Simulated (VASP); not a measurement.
# Mg3Si4H2O12 (Talc) with PBEsol: from relaxation to properties, part 3 of 7

Aim: relax Mg3Si4H2O12 (Talc), then compute properties on the relaxed cell. The start is a cell from a database of measured crystal structures.

VASP 6.6.1; PBEsol; plane waves and PAW (Mg, Si, H, O).

So far, gap on the k-mesh (eV): step 2 (full relaxation (PBEsol)) 5.22; step 3 (second relaxation) 5.23.

### Step 4. Density, ELF and potential (PBEsol)

The relaxed cell gets a fresh self-consistent run, on a basis set for its own volume, to fix the density and to check the remaining stress.

File INCAR:

```
SYSTEM = Mg3Si4H2O12
PREC = Accurate
ENCUT = 520
EDIFF = 1E-06
NELM = 100
ISMEAR = 0
SIGMA = 0.05
LREAL = Auto
ALGO = Fast
GGA = PS
NBANDS = 69
LORBIT = 11
LWAVE = .FALSE.
LCHARG = .TRUE.
NCORE = 2
ISIF = 2
LELF = .TRUE.
LVHAR = .TRUE.
```

File POSCAR:

```
Mg3Si4H2O12
1.0
    5.3062335910      0.0013240405     -0.0001091413
    2.6470423934      4.5986763247     -0.0015736300
    1.4318331714      0.0756363837      9.5094615427
Mg Si H O
3 4 2 12
Direct
    0.0000000000      0.0000000000      0.0000000000
    0.3327420992      0.3336679293      0.0000812906
    0.6672579008      0.6663320707      0.9999187094
    0.2588204334      0.9949050573      0.2864523463
    0.7411795666      0.0050949427      0.7135476537
    0.5917058925      0.3284551229      0.2865506526
    0.4082941075      0.6715448771      0.7134493474
    0.9434739278      0.6652340162      0.2123475983
    0.0565260722      0.3347659838      0.7876524017
    0.6360072144      0.3314487828      0.1148851598
    0.3639927856      0.6685512172      0.8851148402
    0.9712554959      0.6652151427      0.1100001432
    0.0287445041      0.3347848573      0.8899998568
    0.3041166327      0.9974337901      0.1148362639
    0.6958833673      0.0025662099      0.8851637361
    0.9101067275      0.1379290169      0.3444879478
    0.0898932725      0.8620709831      0.6555120522
    0.3873804087      0.1831632470      0.3453335116
    0.6126195913      0.8168367530      0.6546664884
    0.4327805601      0.6607877724      0.3450296409
    0.5672194399      0.3392122276      0.6549703591
```

File KPOINTS:

```
Automatic mesh
0
Gamma
4 4 2
0 0 0
```

PAW data sets: Mg, Si, H and O (PBE family, release 64).

Run with:

```sh
$ mpirun -np 8 vasp_std
```

Log:

```text
[banner, memory and clock lines left out]
running    8 mpi-ranks, on    1 nodes
 distrk:  each k-point on    8 cores,    1 groups
 distr:  one band on    2 cores,    4 groups

 POSCAR found type information on POSCAR MgSiH O
 POSCAR found :  4 types and      21 ions
 [... a notice as in an earlier step ...]

 LDA part: xc-table for (Slater+PW92), standard interpolation
|                                                                             |
|           W    W    AA    RRRRR   N    N  II  N    N   GGGG   !!!           |
|           W    W   A  A   R    R  NN   N  II  NN   N  G    G  !!!           |
|           W    W  A    A  R    R  N N  N  II  N N  N  G       !!!           |
|           W WW W  AAAAAA  RRRRR   N  N N  II  N  N N  G  GGG   !            |
|           WW  WW  A    A  R   R   N   NN  II  N   NN  G    G                |
|           W    W  A    A  R    R  N    N  II  N    N   GGGG   !!!           |
|                                                                             |
|     The number of bands has been changed from the values supplied in        |
|     The orbitals not found in the WAVECAR file will be initialized with     |
|     random numbers, which is usually adequate. For correlated               |
|     calculations, however, you should redo the groundstate calculation.     |
|     I found NBANDS = 69. Now, NBANDS = 72.                                  |
|                                                                             |

 POSCAR, INCAR and KPOINTS ok, starting setup
 FFT: planning ... GRIDC
 FFT: planning ... GRID_SOFT
 FFT: planning ... GRID
 WAVECAR not read
 entering main loop
       N       E                     dE             d eps       ncg     rms          rms(c)
DAV:   1     0.504441636957E+03    0.50444E+03   -0.49121E+04  2976   0.123E+03
DAV:   2    -0.132417320529E+03   -0.63686E+03   -0.61687E+03  3512   0.285E+02
DAV:   3    -0.169717981165E+03   -0.37301E+02   -0.37068E+02  3640   0.703E+01
DAV:   4    -0.170140394973E+03   -0.42241E+00   -0.42151E+00  3616   0.825E+00
DAV:   5    -0.170146387019E+03   -0.59920E-02   -0.59869E-02  3568   0.961E-01    0.310E+01
RMM:   6    -0.152701322853E+03    0.17445E+02   -0.52155E+01  2940   0.233E+01    0.124E+01
RMM:   7    -0.152731582691E+03   -0.30260E-01   -0.42608E+00  3520   0.631E+00    0.658E+00
RMM:   8    -0.152602796935E+03    0.12879E+00   -0.52879E-01  3620   0.333E+00    0.993E-01
RMM:   9    -0.152598167604E+03    0.46293E-02   -0.10077E-01  3753   0.112E+00    0.439E-01
RMM:  10    -0.152607680171E+03   -0.95126E-02   -0.51244E-02  3625   0.735E-01    0.416E-01
RMM:  11    -0.152604957384E+03    0.27228E-02   -0.98192E-03  3651   0.366E-01    0.358E-02
RMM:  12    -0.152605264344E+03   -0.30696E-03   -0.22164E-03  3706   0.177E-01    0.538E-02
RMM:  13    -0.152605268416E+03   -0.40722E-05   -0.31239E-04  3741   0.583E-02    0.154E-02
RMM:  14    -0.152605277021E+03   -0.86050E-05   -0.98187E-05  3807   0.298E-02    0.537E-03
RMM:  15    -0.152605278852E+03   -0.18314E-05   -0.15159E-05  3587   0.122E-02    0.498E-03
RMM:  16    -0.152605279405E+03   -0.55231E-06   -0.78302E-06  3475   0.864E-03
   1 F= -.15260528E+03 E0= -.15260528E+03  d E =-.953344E-15
```

Wall time 96 s (8 MPI ranks of Intel Xeon Platinum 8259CL at 2.50GHz (Skylake/Cascade Lake), shared host); peak memory 1.4 GiB; 13 min of CPU time.

From OUTCAR (step 4):

```text
  LATTYP: Found a triclinic cell.
 ALAT       =    15.3459117305
 B/A-ratio  =     0.3457750736
 C/A-ratio  =     1.2773710152
 COS(alpha) =     0.0104716076
 COS(beta)  =     0.6105908664
 COS(gamma) =     0.7848425125

The static configuration has the point symmetry S_2 .

 Found     20 irreducible k-points:

   k-points           NKPTS =     20   k-points in BZ     NKDIM =     20   number of bands    NBANDS=     72

   NELECT =      96.0000    total number of electrons

 E-fermi :   1.3369

 k-point     1 :       0.0000    0.0000    0.0000
  band No.  band energies     occupation
    ...
     44       0.6049      2.00000
     45       1.0418      2.00000
     46       1.0500      2.00000
     47       1.0538      2.00000
     48       1.0714      2.00000
     49       6.2967      0.00000
     50       7.7469      0.00000
     51       9.2137      0.00000
     52       9.3182      0.00000
     53       9.9268      0.00000
    ...

 k-point     2 :       0.2500    0.0000    0.0000
  band No.  band energies     occupation
    ...
     44       0.6341      2.00000
     45       0.6754      2.00000
     46       0.7093      2.00000
     47       0.7627      2.00000
     48       1.0131      2.00000
     49       7.1326      0.00000
     50       8.2783      0.00000
     51       9.5278      0.00000
     52       9.6267      0.00000
     53      10.1982      0.00000
    ...

  Total        0.0051597      0.0207980      0.0151762      0.0157685     -0.0083928      0.0013483
  in kB        0.0356305      0.1436204      0.1047996      0.1088892     -0.0579564      0.0093106
  external PRESSURE =       0.0946835 kB  Pullay stress =       0.0000000 kB

 POSITION                                       TOTAL-FORCE (eV/Angst)
 -----------------------------------------------------------------------------------
      0.00000      0.00000      0.00000         0.000000      0.000000     -0.000000
      2.64896      1.53488      0.00021        -0.000532      0.000408     -0.000802
      6.73615      3.14076      9.50757         0.000532     -0.000408      0.000802
      4.41707      4.59726      2.72241        -0.003697      0.002245     -0.005727
      4.96804      0.07838      6.78537         0.003697     -0.002245      0.005727
      4.41946      1.53292      2.72436         0.001214     -0.001566     -0.007105
      4.96565      3.14272      6.78342        -0.001214      0.001566      0.007105
      7.07124      3.07651      2.01816         0.004412      0.000131     -0.003411
      2.31387      1.59913      7.48962        -0.004412     -0.000131      0.003411
      4.41666      1.53376      1.09191        -0.001468     -0.000149     -0.000732
      4.96845      3.14188      8.41587         0.001468      0.000149      0.000732
      7.07206      3.06872      1.04489         0.000195      0.001579      0.004460
      2.31305      1.60692      8.46289        -0.000195     -0.001579     -0.004460
      4.41839      4.59596      1.09043        -0.000111      0.001092     -0.003877
      4.96672      0.07967      8.41735         0.000111     -0.001092      0.003877
      5.68759      0.66155      3.27558        -0.002211      0.000001     -0.003230
      3.69752      4.01409      6.23220         0.002211     -0.000001      0.003230
      3.03483      0.86894      3.28361        -0.001491     -0.000199     -0.000377
      6.35028      3.80670      6.22417         0.001491      0.000199      0.000377
      4.53959      3.06542      3.27996         0.000041     -0.001147     -0.000672
      4.84552      1.61022      6.22782        -0.000041      0.001147      0.000672
 -----------------------------------------------------------------------------------
    total drift:                                0.000000      0.000000     -0.000000

  FREE ENERGIE OF THE ION-ELECTRON SYSTEM (eV)
  ---------------------------------------------------
  free  energy   TOTEN  =      -152.6052794045 eV

  energy  without entropy=     -152.6052794045  energy(sigma->0) =     -152.60527940

 total charge
# of ion       s       p       d       tot
------------------------------------------
    1        0.143   0.175   0.077   0.395
    2        0.143   0.176   0.078   0.396
    3        0.143   0.176   0.078   0.396
    4        0.650   0.989   0.000   1.639
    5        0.650   0.989   0.000   1.639
    6        0.650   0.988   0.000   1.638
    7        0.650   0.988   0.000   1.638
    8        0.610   0.122   0.000   0.733
    9        0.610   0.122   0.000   0.733
   10        1.546   3.616   0.000   5.162
   11        1.546   3.616   0.000   5.162
   12        1.543   3.620   0.000   5.163
   13        1.543   3.620   0.000   5.163
   14        1.546   3.616   0.000   5.162
   15        1.546   3.616   0.000   5.162
   16        1.545   3.658   0.000   5.204
   17        1.545   3.658   0.000   5.204
   18        1.545   3.657   0.000   5.203
   19        1.545   3.657   0.000   5.203
   20        1.546   3.658   0.000   5.203
   21        1.546   3.658   0.000   5.203
--------------------------------------------------
tot         22.793  48.373   0.233  71.399

[... 4 parts as in an earlier step ...]

[... 7 further parts left out ...]
```

This step gave:

| Property | Result |
| --- | --- |
| SCF cycles | 16 |
| bands | 72 |
| Fermi energy | 1.337 eV |
| pressure | 0.009468 GPa |
| gap on the k-mesh | 5.225 eV |
| least direct gap on the k-mesh | 5.225 eV |

Valence electrons inside each PAW sphere by angular momentum. Sphere charges, by row:

| atom | s (e) | p (e) | d (e) | tot (e) |
| --- | --- | --- | --- | --- |
| Mg1 | 0.143 | 0.175 | 0.077 | 0.395 |
| Mg2 | 0.143 | 0.176 | 0.078 | 0.396 |
| Mg3 | 0.143 | 0.176 | 0.078 | 0.396 |
| Si4 | 0.65 | 0.989 | 0 | 1.639 |
| Si5 | 0.65 | 0.989 | 0 | 1.639 |
| Si6 | 0.65 | 0.988 | 0 | 1.638 |
| Si7 | 0.65 | 0.988 | 0 | 1.638 |
| H8 | 0.61 | 0.122 | 0 | 0.733 |
| H9 | 0.61 | 0.122 | 0 | 0.733 |
| O10 | 1.546 | 3.616 | 0 | 5.162 |
| O11 | 1.546 | 3.616 | 0 | 5.162 |
| O12 | 1.543 | 3.62 | 0 | 5.163 |
| O13 | 1.543 | 3.62 | 0 | 5.163 |
| O14 | 1.546 | 3.616 | 0 | 5.162 |
| O15 | 1.546 | 3.616 | 0 | 5.162 |
| O16 | 1.545 | 3.658 | 0 | 5.204 |
| O17 | 1.545 | 3.658 | 0 | 5.204 |
| O18 | 1.545 | 3.657 | 0 | 5.203 |
| O19 | 1.545 | 3.657 | 0 | 5.203 |
| O20 | 1.546 | 3.658 | 0 | 5.203 |
| O21 | 1.546 | 3.658 | 0 | 5.203 |

Valence density in the ac plane at fractional y = 0.328, with atoms of Mg and Si and H and O within 0.2 Å of it. It is the smooth field of the valence electrons, not physical close to the nuclei.

Values in e/Å³, 24 rows by 15 columns, each cell a mean:
```
0.9 0.7 0.3 0.1 0.0 0.0 0.0 0.1 0.1 0.1 0.1 0.1 0.1 0.3 0.7
4.7 3.3 1.1 0.3 0.1 0.0 0.1 0.1 0.1 0.1 0.1 0.1 0.2 0.8 2.6
7.1 5.8 2.0 0.5 0.1 0.1 0.1 0.1 0.1 0.1 0.0 0.1 0.2 0.8 3.5
3.6 3.3 1.3 0.3 0.1 0.1 0.1 0.1 0.1 0.1 0.0 0.0 0.1 0.4 1.5
1.6 1.7 0.7 0.2 0.1 0.0 0.1 0.1 0.1 0.1 0.1 0.0 0.1 0.1 0.5
0.5 0.7 0.3 0.1 0.0 0.1 0.2 0.3 0.4 0.3 0.2 0.1 0.0 0.1 0.2
0.1 0.1 0.1 0.0 0.0 0.1 0.4 1.2 2.0 1.5 0.6 0.2 0.1 0.0 0.0
0.0 0.0 0.0 0.0 0.0 0.1 0.7 3.0 5.9 5.0 1.6 0.4 0.1 0.0 0.0
0.0 0.0 0.0 0.0 0.0 0.1 0.5 2.6 6.0 5.8 2.0 0.4 0.1 0.0 0.0
0.0 0.0 0.0 0.0 0.0 0.0 0.2 0.8 1.9 2.1 0.9 0.3 0.1 0.0 0.0
0.0 0.0 0.0 0.0 0.0 0.0 0.1 0.1 0.3 0.3 0.2 0.1 0.0 0.0 0.0
0.0 0.0 0.0 0.0 0.0 0.0 0.0 0.0 0.1 0.1 0.1 0.0 0.0 0.0 0.0
0.0 0.0 0.0 0.0 0.1 0.1 0.0 0.0 0.0 0.0 0.0 0.0 0.0 0.0 0.0
0.0 0.0 0.1 0.2 0.2 0.2 0.1 0.1 0.1 0.1 0.1 0.1 0.1 0.1 0.0
0.1 0.1 0.2 0.4 0.8 0.7 0.5 0.3 0.2 0.2 0.3 0.3 0.3 0.2 0.1
0.1 0.1 0.2 0.5 1.1 1.3 0.8 0.5 0.2 0.2 0.4 0.6 0.6 0.4 0.2
0.1 0.1 0.1 0.3 0.7 0.9 0.8 0.5 0.1 0.0 0.3 0.5 0.5 0.3 0.2
0.1 0.1 0.1 0.1 0.2 0.3 0.4 0.3 0.2 0.1 0.2 0.3 0.3 0.2 0.1
0.0 0.0 0.1 0.1 0.1 0.1 0.2 0.4 0.6 0.8 0.6 0.3 0.2 0.1 0.1
0.0 0.1 0.1 0.1 0.1 0.1 0.2 0.5 1.5 2.5 1.8 0.7 0.2 0.1 0.0
0.0 0.1 0.1 0.1 0.1 0.1 0.2 0.8 3.1 6.2 5.0 1.7 0.4 0.1 0.0
0.1 0.1 0.1 0.1 0.1 0.1 0.2 0.7 2.6 6.0 5.6 2.1 0.5 0.1 0.1
0.1 0.1 0.1 0.1 0.0 0.0 0.1 0.3 0.8 1.8 1.9 0.9 0.3 0.1 0.1
0.2 0.1 0.1 0.1 0.0 0.0 0.0 0.1 0.2 0.3 0.3 0.2 0.2 0.1 0.2
```
Columns run along a (5.3 Å), rows up along c (9.6 Å). Atoms in or near the plane, at fractional coordinates: Mg at (0.33, 0.00), Si at (0.59, 0.29), H at (0.06, 0.79), O at (0.64, 0.11), O at (0.03, 0.89), O at (0.57, 0.65).

ELF in the ac plane at fractional y = 0.328, with atoms of Mg and Si and H and O within 0.2 Å of it. It is the smooth field of the valence electrons, not physical close to the nuclei.

Ten even steps from '0' (0.00) to '9' (0.96), each cell a mean:
```
776300000000157
788720000000488
468720000000478
777520000000257
997300000000027
997201344421004
463003677763100
000004785686200
000004786687300
000002688886200
000000256763100
000000001110000
001332000000000
003665310013431
014787531135663
114788741146764
103678741036664
001345421113332
000011136763100
000000268886300
000000478568510
000000488668620
000000268888510
210000013553111
```
Columns run along a (5.3 Å), rows up along c (9.6 Å). Atoms in or near the plane, at fractional coordinates: Mg at (0.33, 0.00), Si at (0.59, 0.29), H at (0.06, 0.79), O at (0.64, 0.11), O at (0.03, 0.89), O at (0.57, 0.65).

Electrostatic potential energy in the ac plane at fractional y = 0.328, with atoms of Mg and Si and H and O within 0.2 Å of it. With pseudopotentials it is smooth inside the atoms' cores, unlike the true potential.

Ten even steps from '_' (-51 eV) to '@' (8 eV), each cell a mean:
```
%%%%%%**++++++##%%@@@@@@@@@@%%
..--##%%##****%%@@@@@@@@@@%%==
____**@@%%%%%%@@@@@@@@@@@@%%::
::::##@@@@@@@@@@@@@@@@@@@@@@**
++++%%@@@@@@@@@@@@@@@@@@@@@@%%
****%%@@@@@@@@@@@@@@@@@@@@@@%%
%%%%@@@@@@@@@@##++**@@@@@@@@@@
@@@@@@@@@@@@%%--____**@@@@@@@@
@@@@@@@@@@@@@@==____++@@@@@@@@
@@@@@@@@@@@@@@%%**++%%@@@@@@@@
@@@@@@@@@@@@@@@@@@@@@@@@@@@@@@
@@@@@@@@@@@@@@@@@@@@@@@@@@@@@@
@@@@@@@@@@@@@@@@@@@@@@@@@@@@@@
@@@@@@@@@@@@@@@@@@@@@@@@@@@@@@
@@@@@@@@@@%%%%######%%@@@@@@@@
@@@@@@@@%%####==....++%%%%@@@@
@@@@@@@@%%%%**..______**%%@@@@
@@@@@@@@@@@@##--______++%%@@@@
@@@@@@@@@@@@%%##==::==##%%@@@@
@@@@@@@@@@@@@@%%**==**%%@@@@@@
@@@@@@@@@@@@@@%%--____**@@@@@@
@@@@@@%%####%%%%==____++@@@@@@
@@@@%%**++++**%%%%****%%@@@@@@
@@@@%%**++==++##%%@@@@@@@@@@@@
```
Columns run along a (5.3 Å; values clipped at the 3rd and 97th percentile), rows up along c (9.6 Å). Atoms in or near the plane, at fractional coordinates: Mg at (0.33, 0.00), Si at (0.59, 0.29), H at (0.06, 0.79), O at (0.64, 0.11), O at (0.03, 0.89), O at (0.57, 0.65).

In this run the pressure is 0.01 GPa, small enough to go on.

[end of part 3 of 7]

[Lines on the potential files, build, host, timing and source positions are cut from VASP's logs without a mark.]

[Logs are printed without paths, hosts, clocks, repeated set-up lines and the standing remarks that a program may print on its own settings, such as how far it seeks lower states.]

[Hosts, paths, dates, database ids (printed as entryN), source tags and the programs' standing remarks are cut or masked in the printed files.]

[A measured line is paired with the nearest computed mode of its activity, which favours agreement.]

[In band tables of VASP the shares of atoms and orbitals are scaled to a sum of 1 inside the atoms' spheres.]
